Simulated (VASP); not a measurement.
# Ti, relaxation of the cell: which settings are enough?

Ti, P6_3/mmc (no. 194), 2 atoms in the cell. LDA; PAW potentials Ti_sv (LDA set). VASP 6.6.1. The cell is changed on purpose: volume scaled by 1.1.

Wanted: cell volume within 0.05 %; lattice lengths within 0.03 %; shortest distances from each atom, periodic images included within 0.002 Å.

What the run is for: cell; Accuracy asked: tight.

The series start from Plane-wave cutoff (eV): 410; Smearing width (eV): 0.1; k-point mesh: 11 × 11 × 6; Relaxation passes: 2; Ionic threshold (EDIFFG): -0.005; Electronic threshold (eV): 1e-6; Precision mode (PREC): Accurate; Relaxation algorithm: IBRION=2 POTIM=0.5. Each series keeps the choices made before it, and each single choice may use up half of a tolerance. Times cover all steps of a run.

## Plane-wave cutoff (eV)

| Plane-wave cutoff (eV) | Cell volume (Å³) | Lattice lengths, largest deviation against the largest value | Shortest distances from each atom, periodic images included, largest deviation (Å) | Time (s) |
|---|---|---|---|---|
| 280 | 32.09 | 0.045 % | 0.0003 | 29 |
| 320 | 32.11 | 0.034 % | 0.0000 | 34 |
| 360 | 31.92 | 0.17 % | 0.0054 | 34 |
| 410 | 31.95 | 0.15 % | 0.0047 | 49 |
| 480 | 32.09 | 0.034 % | 0.0011 | 71 |
| 580 | 32.13 | 0.019 % | 0.0002 | 84 |
| 720 (reference) | 32.13 | 0 % | 0.0000 | 160 |

Chosen: 720; the next looser run is off by more than half of the tolerance, so convergence isn't shown beyond this value.

## Smearing width (eV)

| Smearing width (eV) | Cell volume (Å³) | Lattice lengths, largest deviation against the largest value | Shortest distances from each atom, periodic images included, largest deviation (Å) | Time (s) |
|---|---|---|---|---|
| 0.4 | 32.14 | 0.01 % | 0.0002 | 81 |
| 0.3 | 32.15 | 0.025 % | 0.0008 | 97 |
| 0.2 | 32.16 | 0.037 % | 0.0004 | 142 |
| 0.15 | 32.15 | 0.04 % | 0.0009 | 128 |
| 0.1 | 32.13 | 0.051 % | 0.0008 | 160 |
| 0.05 (reference) | 32.13 | 0 % | 0.0000 | 143 |

Chosen: 0.05; the next looser run is off by more than half of the tolerance, so convergence isn't shown beyond this value.

## k-point mesh

| k-point mesh | Cell volume (Å³) | Lattice lengths, largest deviation against the largest value | Shortest distances from each atom, periodic images included, largest deviation (Å) | Time (s) |
|---|---|---|---|---|
| 4 × 4 × 3 | 32.31 | 2.9 % | 0.0365 | 29 |
| 6 × 6 × 3 | 32.4 | 0.45 % | 0.0093 | 60 |
| 7 × 7 × 4 | 32.23 | 1.3 % | 0.0183 | 54 |
| 9 × 9 × 5 | 32.15 | 0.31 % | 0.0036 | 70 |
| 11 × 11 × 6 | 32.13 | 0.047 % | 0.0013 | 143 |
| 14 × 14 × 8 (reference) | 32.18 | 0 % | 0.0000 | 189 |

Chosen: 14 × 14 × 8; the next looser run is off by more than half of the tolerance, so convergence isn't shown beyond this value.

## Relaxation passes

| Relaxation passes | Cell volume (Å³) | Lattice lengths, largest deviation against the largest value | Shortest distances from each atom, periodic images included, largest deviation (Å) | Time (s) |
|---|---|---|---|---|
| 1 | 32.18 | 0 % | 0.0000 | 193 |
| 2 | 32.18 | 0 % | 0.0000 | 189 |
| 3 (reference) | 32.18 | 0 % | 0.0000 | 249 |

Chosen: 1, the loosest value from which every tighter one stays within half of the tolerance.

## Ionic threshold (EDIFFG)

| Ionic threshold (EDIFFG) | Cell volume (Å³) | Lattice lengths, largest deviation against the largest value | Shortest distances from each atom, periodic images included, largest deviation (Å) | Time (s) |
|---|---|---|---|---|
| -0.05 | 32.25 | 0.14 % | 0.0030 | 125 |
| -0.02 | 32.21 | 0.089 % | 0.0018 | 148 |
| -0.01 | 32.18 | 0.062 % | 0.0009 | 190 |
| -0.005 | 32.18 | 0.062 % | 0.0009 | 193 |
| -0.002 (reference) | 32.18 | 0 % | 0.0000 | 433 |

Chosen: -0.002; the next looser run is off by more than half of the tolerance, so convergence isn't shown beyond this value.

## Electronic threshold (eV)

| Electronic threshold (eV) | Cell volume (Å³) | Lattice lengths, largest deviation against the largest value | Shortest distances from each atom, periodic images included, largest deviation (Å) | Time (s) |
|---|---|---|---|---|
| 0.0001 | no result | no result | no result | 660 |
| 1e-5 | 32.18 | 0.011 % | 0.0002 | 173 |
| 1e-6 | 32.18 | 0.059 % | 0.0008 | 433 |
| 1e-7 (reference) | 32.18 | 0 % | 0.0000 | 182 |

Chosen: 1e-7; the next looser run is off by more than half of the tolerance, so convergence isn't shown beyond this value.

## Precision mode (PREC)

| Precision mode (PREC) | Cell volume (Å³) | Lattice lengths, largest deviation against the largest value | Shortest distances from each atom, periodic images included, largest deviation (Å) | Time (s) |
|---|---|---|---|---|
| Normal | 32.18 | 0.0013 % | 0.0000 | 84 |
| Accurate (reference) | 32.18 | 0 % | 0.0000 | 182 |

Chosen: Normal.

## Relaxation algorithm

| Relaxation algorithm | Cell volume (Å³) | Lattice lengths, largest deviation against the largest value | Shortest distances from each atom, periodic images included, largest deviation (Å) | Time (s) |
|---|---|---|---|---|
| IBRION=2 POTIM=0.5 | 32.18 | 0 % | 0.0000 | 84 |
| IBRION=2 POTIM=0.2 | 32.18 | 0.0018 % | 0.0001 | 128 |
| IBRION=1 POTIM=0.5 | 32.18 | 0.025 % | 0.0003 | 60 |
| IBRION=1 POTIM=0.2 | 32.18 | 0.0035 % | 0.0001 | 76 |

Chosen: IBRION=2 POTIM=0.5; no other choice that stays within half of the tolerance saves 30 % of the time.

## All choices together

| Input | Cell volume (Å³) | Lattice lengths, largest deviation against the largest value | Shortest distances from each atom, periodic images included, largest deviation (Å) | Time (s) |
|---|---|---|---|---|
| the program's defaults (naive) | 32.05 | 1.6 % | 0.0232 | 4.2 |
| chosen settings | 32.18 | 0.02 % | 0.0004 | 84 |
| reference settings throughout | 32.17 | 0 % | 0.0000 | 245 |

The chosen settings stay within the tolerance of the reference run, but the reference itself isn't shown to be converged in: Plane-wave cutoff (eV), Smearing width (eV), k-point mesh, Ionic threshold (EDIFFG), Electronic threshold (eV).

Values of the reference run: Lattice lengths: 2.864, 2.864, 4.529 Å; Shortest distances from each atom, periodic images included: 2.804, 2.804, 2.804, 2.804, 2.804, 2.804, 2.804, 2.804 Å.

## The input

INCAR.step1:
```
SYSTEM = Ti
GGA      = CA             ! functional
ISMEAR   = 1              ! smearing method
SIGMA    = 0.05           ! smearing width, eV
LWAVE    = .FALSE.        ! write WAVECAR
LCHARG   = .FALSE.        ! write CHGCAR
NSW      = 80             ! ionic steps
PREC     = Normal         ! precision mode
LASPH    = .TRUE.         ! aspherical terms in the spheres
LREAL    = .FALSE.        ! projectors in reciprocal space
ALGO     = Normal         ! electronic algorithm
EDIFF    = 1E-7           ! SCF threshold, eV
NELM     = 120            ! most SCF steps
GGA_COMPAT= .FALSE.      
IBRION   = 2              ! ionic algorithm
ISIF     = 3              ! what is computed and relaxed
EDIFFG   = -0.002         ! ionic threshold
NELMIN   = 4            
ENCUT    = 720            ! plane-wave cutoff, eV
KPAR     = 4            
POTIM    = 0.5            ! step
```

INCAR.step2, as INCAR.step1 but for:
```
- NSW = 80
- IBRION = 2
- ISIF = 3
- EDIFFG = -0.002
- NELMIN = 4
- POTIM = 0.5
+ ISIF = 2
```

KPOINTS:
```
Automatic mesh
0
Gamma
  14 14 8
  0 0 0
```

POSCAR.step1:
```
Ti
1.0
    3.0452263406      0.0000000000      0.0000000000
   -1.5226131703      2.6372433713      0.0000000000
    0.0000000000      0.0000000000      4.8310709403
Ti
2
Direct
    0.6666666667      0.3333333333      0.7500000000
    0.3333333333      0.6666666667      0.2500000000
```

Commands (each step's output is kept before the next begins):
```
cat potpaw_LDA.64/Ti_sv/POTCAR > POTCAR
cp INCAR.step1 INCAR
cp POSCAR.step1 POSCAR
mpirun -np 4 vasp_std > vasp.out
cp CONTCAR POSCAR
cp INCAR.step2 INCAR
mpirun -np 4 vasp_std > vasp.out
```

The chosen input took VASP 6.6.1 84 s on 4 cores (Intel Xeon Platinum 8488C (Sapphire Rapids)), a shared host.

## An input that fails: ionic step far too long

VASP's message: ERROR FEXCP: supplied Exchange-correletion table is too small, maximal index : 6991.

Changes against the starting input:
```
(all steps)
- NSW = 80
- NELM = 120
- IBRION = 2
- POTIM = 0.5
+ NSW = 30
+ NELM = 57
+ IBRION = 1
+ POTIM = 3.0
```
